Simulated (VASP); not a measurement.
# PdRh (P-6m2) in VASP: relaxation of cell and atoms with PBE

Aim: the relaxation of cell and atoms of PdRh with PBE.

Program: VASP 6.6.1. These are calculated values, not measurements. Logs are shortened: lines on timing, memory, paths and dates and some standing lists are left out, and cuts for length are marked.

### Step 1. The cell of the first run

It takes space group P-6m2 (No. 187, hexagonal). Conventional cell: a = 3.008 Å, b = 3.008 Å, c = 4.833 Å, α = 90.00°, β = 90.00°, γ = 120.00°. Pd (site symmetry -6m2) has 6 Rh at 2.98 Å and 6 Pd at 3.01 Å within 3.9 Å. Rh (site symmetry -6m2) has 6 Pd at 2.98 Å and 6 Rh at 3.01 Å within 3.9 Å.

The cell was generated, and may not be a known phase.

### Step 2. Relaxation of cell and atoms, PBE

Contents of INCAR:

```
SYSTEM = PdRh
  PREC = Accurate
  ENCUT = 500
  EDIFF = 1E-7
  ISMEAR = 0
  SIGMA = 0.1
  LREAL = .False.
  LASPH = .True.
  NELM = 120
  ALGO = Normal
  ISIF = 3
  LWAVE = .False.
  LCHARG = .False.
  GGA = PE
  IBRION = 2
  NSW = 90
  EDIFFG = -0.04
  GGA_COMPAT = .False.
  NELMIN = 4
```

Contents of KPOINTS:

```
Automatic mesh
0
Gamma
  6 6 4
  0 0 0
```

Contents of POSCAR:

```
PdRh
1.0
    3.0083716900      0.0000000000      0.0000000000
   -1.5041858400      2.6053263000      0.0000000000
    0.0000000000      0.0000000000      4.8329414400
Pd Rh
1 1
Direct
    0.0000000000      0.0000000000      0.0000000000
    0.3333333300      0.6666666700      0.5000000000
```

Potentials or basis: VASP PAW PBE potentials, release 64 (Pd, Rh_pv).

Started as:

```console
> cat potpaw_PBE.64/Pd/POTCAR potpaw_PBE.64/Rh_pv/POTCAR > POTCAR
> mpirun -np 1 vasp_std > vasp.out
```

OUTCAR:

```text
SYSTEM = PdRh
   PREC = Accurate
   ENCUT = 500
   EDIFF = 1E-7
   ISMEAR = 0
   LREAL = .False.
   LASPH = .True.
   NELM = 120
   ISIF = 3
   GGA = PE
   IBRION = 2
   NSW = 90
   EDIFFG = -0.04
   NELMIN = 4

 ion  position               nearest neighbor table
   1  0.000  0.000  0.000-   2 2.98   2 2.98   2 2.98   2 2.98   2 2.98   2 2.98
   2  0.333  0.667  0.500-   1 2.98   1 2.98   1 2.98   1 2.98   1 2.98   1 2.98

  LATTYP: Found a hexagonal cell.
 ALAT       =     3.0083716900
 C/A-ratio  =     1.6064974471

  Lattice vectors:

 A1 = (   3.0083716900,   0.0000000000,   0.0000000000)
 A2 = (  -1.5041858400,   2.6053263000,   0.0000000000)
 A3 = (   0.0000000000,   0.0000000000,   4.8329414400)

Analysis of symmetry for initial positions (statically):
=====================================================================
 Subroutine PRICEL returns:
 Original cell was already a primitive cell.

 Routine SETGRP: Setting up the symmetry group for a
 hexagonal supercell.

 Subroutine GETGRP returns: Found 12 space group operations
 (whereof 12 operations were pure point group operations)
 out of a pool of 24 trial point group operations.

The static configuration has the point symmetry D_3h.

Analysis of symmetry for dynamics (positions and initial velocities):
=====================================================================
 Subroutine PRICEL returns:
 Original cell was already a primitive cell.

 Routine SETGRP: Setting up the symmetry group for a
 hexagonal supercell.

 Subroutine GETGRP returns: Found 12 space group operations
 (whereof 12 operations were pure point group operations)
 out of a pool of 24 trial point group operations.

The dynamic configuration has the point symmetry D_3h.

 Subroutine INISYM returns: Found 12 space group operations
 (whereof 12 operations are pure point group operations),
 and found     1 'primitive' translations

----------------------------------------------------------------------------------------

                                     Primitive cell

  volume of cell :      37.8796

  direct lattice vectors                    reciprocal lattice vectors
     3.008371690  0.000000000  0.000000000     0.332405734  0.191914540  0.000000000
    -1.504185840  2.605326300  0.000000000     0.000000000  0.383829081  0.000000000
     0.000000000  0.000000000  4.832941440     0.000000000  0.000000000  0.206913329

  length of vectors
     3.008371690  3.008371681  4.832941440     0.383829080  0.383829081  0.206913329

  position of ions in fractional coordinates (direct lattice)
     0.000000000  0.000000000  0.000000000
     0.333333330  0.666666670  0.500000000

  ion indices of the primitive-cell ions
   primitive index   ion index
                 1           1
                 2           2

----------------------------------------------------------------------------------------

 KPOINTS: Automatic mesh

Automatic generation of k-mesh.
 Grid dimensions read from file:
 generate k-points for:    6    6    4

 Generating k-lattice:

  Cartesian coordinates                     Fractional coordinates (reciprocal lattice)
     0.055400956  0.031985757  0.000000000     0.166666667 -0.000000000  0.000000000
     0.000000000  0.063971514  0.000000000     0.000000000  0.166666667  0.000000000
     0.000000000  0.000000000  0.051728332     0.000000000  0.000000000  0.250000000

  Length of vectors
     0.063971513  0.063971514  0.051728332

  Shift w.r.t. Gamma in fractional coordinates (k-lattice)
     0.000000000  0.000000000  0.000000000

 Subroutine IBZKPT returns following result:
 ===========================================

 Found     21 irreducible k-points:

 Following reciprocal coordinates:
            Coordinates               Weight
  0.000000  0.000000  0.000000      1.000000
  0.166667 -0.000000  0.000000      6.000000
  0.333333 -0.000000  0.000000      6.000000
  0.500000 -0.000000  0.000000      3.000000
  0.166667  0.166667  0.000000      6.000000
  0.333333  0.166667  0.000000     12.000000
[... 13 lines left out ...]
  0.333333  0.166667  0.500000     12.000000
  0.333333  0.333333  0.500000      2.000000
   k-points           NKPTS =     21   k-points in BZ     NKDIM =     21   number of bands    NBANDS=     16
   number of dos      NEDOS =    301   number of ions     NIONS =      2
   total plane-waves  NPLWV =  20736
   dimension x,y,z NGX =    24 NGY =   24 NGZ =   36
   dimension x,y,z NGXF=    48 NGYF=   48 NGZF=   72
   ions per type =               1   1
   NGX,Y,Z   is equivalent  to a cutoff of  13.26, 13.26, 12.38 a.u.
   NGXF,Y,Z  is equivalent  to a cutoff of  26.53, 26.53, 24.77 a.u.
 SYSTEM =  PdRh
   PREC   = accura    normal or accurate (medium, high low for compatibility)
   ISTART =      0    job   : 0-new  1-cont  2-samecut
   ICHARG =      2    charge: 1-file 2-atom 10-const
   ISPIN  =      1    spin polarized calculation?
   LNONCOLLINEAR =      F non collinear calculations
   LSORBIT =      F    spin-orbit coupling
   LASPH  =      T    aspherical Exc in radial PAW
   ENCUT  =  500.0 eV  36.75 Ry    6.06 a.u.   5.48  5.48  8.81*2*pi/ulx,y,z
   NELM   =    120;   NELMIN=  4; NELMDL= -5     # of ELM steps
   EDIFF  = 0.1E-06   stopping-criterion for ELM
   LREAL  =      F    real-space projection
   EDIFFG = -.4E-01   stopping-criterion for IOM
   NSW    =     90    number of steps for IOM
   IBRION =      2    ionic relax: 0-MD 1-quasi-New 2-CG
   NFREE  =      1    steps in history (QN), initial steepest desc. (CG)
   ISIF   =      3    stress and relaxation
   ISYM   =      2    0-nonsym 1-usesym 2-fastsym
   POTIM  = 0.5000    time-step for ionic-motion
   TEBEG  =    0.0;   TEEND  =   0.0 temperature during run
   PSTRESS=    0.0 pullay stress
   NELECT =      25.0000    total number of electrons
   NUPDOWN=      -1.0000    fix difference up-down
   EMIN   =  10.00;   EMAX   =-10.00  energy-range for DOS
   EFERMI =   0.00;   METHOD = LEGACY
   ISMEAR =     0;   SIGMA  =   0.10  broadening in eV -4-tet -1-fermi 0-gaus
   EFERMI_NEDOS =   21; number of points for ismear=-14 and -15
   IALGO  =     38    algorithm
   IMIX   =      4    mixing-type and parameters
     AMIX     =   0.40;   BMIX     =  1.00
     AMIX_MAG =   1.60;   BMIX_MAG =  1.00
  volume/ion in A,a.u.               =      18.94       127.81
  Fermi-wavevector in a.u.,A,eV,Ry     =   1.425344  2.693510 27.641683  2.031606
  Thomas-Fermi vector in A             =   2.545738
   LORBIT       =      0    0 simple, 1 ext, 2 COOP (PROOUT), +10 PAW based schemes
   GGA     = PE    functional components
   LHFCALC =     F    Hartree Fock is set to
   AEXX    =    0.0000 exact exchange contribution
   IVDW    =     0    specifies the selected vdW correction
   LEPSILON=     F    determine dielectric tensor
   LRPA    =     F    only Hartree local field effects (RPA)
 conjugate gradient relaxation of ions
 non-spin polarized calculation
 Gauss-broadening in eV      SIGMA  =   0.10
  energy-cutoff  :      500.00
  volume of cell :       37.88
 maximum number of plane-waves:       990
 NGX is ok and might be reduce to    24
   NGX = 11   NGY = 11   NGZ = 17

--------------------------------------- Ionic step        1  -------------------------------------------

 number of electron      25.0000001 magnetization

 Free energy of the ion-electron system (eV)
  ---------------------------------------------------
  ext. energy  EPLUGINS =         0.00000000
  ---------------------------------------------------
  free energy    TOTEN  =       -11.29483162 eV

  energy without entropy =      -11.25856910  energy(sigma->0) =      -11.27670036

 E-fermi :   6.5436     XC(G=0): -11.8774

 val. band max:        6.5350750962   @ k =   0.1667  -0.0000   0.2500
 cond. band min:       6.5509487051   @ k =   0.0000   0.0000   0.0000
 fundamental gap:      0.0158736089
 Fermi energy:         6.5436236824

 k-point     1 :       0.0000    0.0000    0.0000
  band No.  band energies     occupation
      1     -39.2023      2.00000
      2     -39.1543      2.00000
      3     -39.1543      2.00000
      4       0.9273      2.00000
      5       2.7571      2.00000
      6       4.6206      2.00000
[... 8 lines left out ...]
     15       7.9802      0.00000
     16      12.4637      0.00000

 k-point     2 :       0.1667   -0.0000    0.0000
  band No.  band energies     occupation
      1     -39.1973      2.00000
      2     -39.1956      2.00000
      3     -39.1646      2.00000
      4       1.6168      2.00000
      5       3.1437      2.00000
      6       4.2631      2.00000
[... 8 lines left out ...]
     15       9.9961      0.00000
     16      12.5617      0.00000

 k-point     3 :       0.3333   -0.0000    0.0000
  band No.  band energies     occupation
      1     -39.2776      2.00000
      2     -39.1873      2.00000
      3     -39.1852      2.00000
      4       2.8932      2.00000
      5       3.2003      2.00000
      6       3.6431      2.00000
[... 8 lines left out ...]
     15      13.0239      0.00000
     16      13.1278      0.00000
[... 453 lines left out ...]
  FORCE on cell =-STRESS in cart. coord.  units (eV):
  Direction    XX          YY          ZZ          XY          YZ          ZX
  --------------------------------------------------------------------------------------
  -------------------------------------------------------------------------------------
  Total       -0.1822357     -0.1822357     -0.1673065     -0.0000000     -0.0000000     -0.0000000
  in kB       -9.8871208     -9.8871208     -9.0771387     -0.0000000     -0.0000000     -0.0000000
  external PRESSURE =      -9.6171268 kB  Pullay stress =       0.0000000 kB

 VOLUME and BASIS-vectors are now :
 -----------------------------------------------------------------------------
  energy-cutoff  :      500.00
  volume of cell :       29.53
      direct lattice vectors                 reciprocal lattice vectors
     2.768718194 -0.000000000  0.000000000     0.361177964  0.208526195 -0.000000000
    -1.384359093  2.397780287  0.000000000     0.000000000  0.417052390 -0.000000000
     0.000000000  0.000000000  4.448219022    -0.000000000 -0.000000000  0.224809074

 POSITION                                       TOTAL-FORCE (eV/Angst)
 -----------------------------------------------------------------------------------
      1.38436      2.39778      0.00000        -0.000000      0.000000     -0.000000
     -0.00000      1.59852      2.22411         0.000000     -0.000000      0.000000
 -----------------------------------------------------------------------------------
    total drift:                                0.000015     -0.000008     -0.000000

  FREE ENERGIE OF THE ION-ELECTRON SYSTEM (eV)
  ---------------------------------------------------
  free  energy   TOTEN  =       -12.2183464004 eV

  energy  without entropy=      -12.1957140856  energy(sigma->0) =      -12.20703024

--------------------------------------- Ionic step        5  -------------------------------------------

 number of electron      25.0000003 magnetization

 Free energy of the ion-electron system (eV)
  ---------------------------------------------------
  ext. energy  EPLUGINS =         0.00000000
  ---------------------------------------------------
  free energy    TOTEN  =       -12.21875474 eV

  energy without entropy =      -12.19634737  energy(sigma->0) =      -12.20755105

 E-fermi :  10.3486     XC(G=0): -13.4147

 val. band max:       10.3468866659   @ k =   0.0000   0.0000   0.0000
 cond. band min:      10.3695642664   @ k =   0.3333   0.3333   0.2500
 fundamental gap:      0.0226776004
 Fermi energy:        10.3486495654

 k-point     1 :       0.0000    0.0000    0.0000
  band No.  band energies     occupation
      1     -35.9548      2.00000
      2     -35.7527      2.00000
      3     -35.7527      2.00000
      4       2.9642      2.00000
      5       4.8260      2.00000
      6       7.4436      2.00000
[... 8 lines left out ...]
     15      11.3325      0.00000
     16      18.1625      0.00000

 k-point     2 :       0.1667   -0.0000    0.0000
  band No.  band energies     occupation
      1     -35.9414      2.00000
      2     -35.8591      2.00000
      3     -35.7783      2.00000
      4       3.8126      2.00000
      5       5.3418      2.00000
      6       6.8878      2.00000
[... 8 lines left out ...]
     15      14.2704      0.00000
     16      18.1569      0.00000

 k-point     3 :       0.3333   -0.0000    0.0000
  band No.  band energies     occupation
      1     -36.0682      2.00000
      2     -35.9143      2.00000
      3     -35.8292      2.00000
      4       5.1398      2.00000
      5       5.4137      2.00000
      6       5.9689      2.00000
[... 8 lines left out ...]
     15      18.0400      0.00000
     16      18.3411      0.00000
[... 345 lines left out ...]
  FORCE on cell =-STRESS in cart. coord.  units (eV):
  Direction    XX          YY          ZZ          XY          YZ          ZX
  --------------------------------------------------------------------------------------
  -------------------------------------------------------------------------------------
  Total        0.0159972      0.0159972      0.0323580      0.0000000      0.0000000      0.0000000
  in kB        0.8724440      0.8724439      1.7647177      0.0000000      0.0000000      0.0000000
  external PRESSURE =       1.1698685 kB  Pullay stress =       0.0000000 kB

 VOLUME and BASIS-vectors are now :
 -----------------------------------------------------------------------------
  energy-cutoff  :      500.00
  volume of cell :       29.38
      direct lattice vectors                 reciprocal lattice vectors
     2.763925122 -0.000000000  0.000000000     0.361804302  0.208887811 -0.000000000
    -1.381962557  2.393629365  0.000000000     0.000000000  0.417775623 -0.000000000
     0.000000000  0.000000000  4.440524570    -0.000000000 -0.000000000  0.225198619

 POSITION                                       TOTAL-FORCE (eV/Angst)
 -----------------------------------------------------------------------------------
      0.00000      0.00000      0.00000        -0.000000     -0.000000      0.000000
     -0.00000      1.59575      2.22026         0.000000      0.000000      0.000000
 -----------------------------------------------------------------------------------
    total drift:                                0.000015     -0.000008     -0.000000

  FREE ENERGIE OF THE ION-ELECTRON SYSTEM (eV)
  ---------------------------------------------------
  free  energy   TOTEN  =       -12.2187547430 eV

  energy  without entropy=      -12.1963473660  energy(sigma->0) =      -12.20755105

 reached required accuracy - stopping structural energy minimisation
```

It took 43 s on 1 thread of Intel Xeon 8481C, shared host; peak memory 0.17 GiB.

Results:

| Quantity | Value |
| --- | --- |
| Free energy | -12.2188 eV |
| Relaxed volume | 14.69 Å³/atom |
| Relaxed cell | a = 2.764 Å, b = 2.764 Å, c = 4.441 Å, α = 90.00°, β = 90.00°, γ = 120.00° |
| Space group after relaxing (to 0.1 Å) | P-6m2 (No. 187) |
| Energy gained by relaxing | 462.0 meV/atom |
| Ionic steps | 5 |
| Pressure after relaxing | 0.1 GPa |
| Band gap on the k mesh | zero (an odd number of electrons rules out a gap without spin polarisation) |

Stress tensor (GPa, compression positive):
```
0.09 0.00 0.00
0.00 0.09 0.00
0.00 0.00 0.18
```

The path:
| step | energy change (eV) | largest force (eV/Å) | pressure (GPa) | volume (Å³) |
| --- | --- | --- | --- | --- |
| 1 | 0.0000 | 0.0000 | -26.37 | 37.88 |
| 2 | 0.4586 | 0.0000 | 91.64 | 23.23 |
| 3 | -0.9206 | 0.0000 | -2.67 | 29.79 |
| 4 | -0.9235 | 0.0000 | -0.96 | 29.53 |
| 5 | -0.9239 | 0.0000 | 0.12 | 29.38 |

Final structure:
```
Pd Rh
1.0
     2.76393    0.00000    0.00000
    -1.38196    2.39363    0.00000
     0.00000    0.00000    4.44052
Pd Rh
1 1
Direct
  0.00000 0.00000 0.00000
  0.33333 0.66667 0.50000
```

Caveat: the k points lie up to 0.44 Å⁻¹ apart in the final cell, too coarse for converged energies and pressures of a metal; the volume moved by over 15 % at a fixed basis, so the end points are rough.

The gap in the log of VASP goes by the Fermi energy; the results here count the filled bands.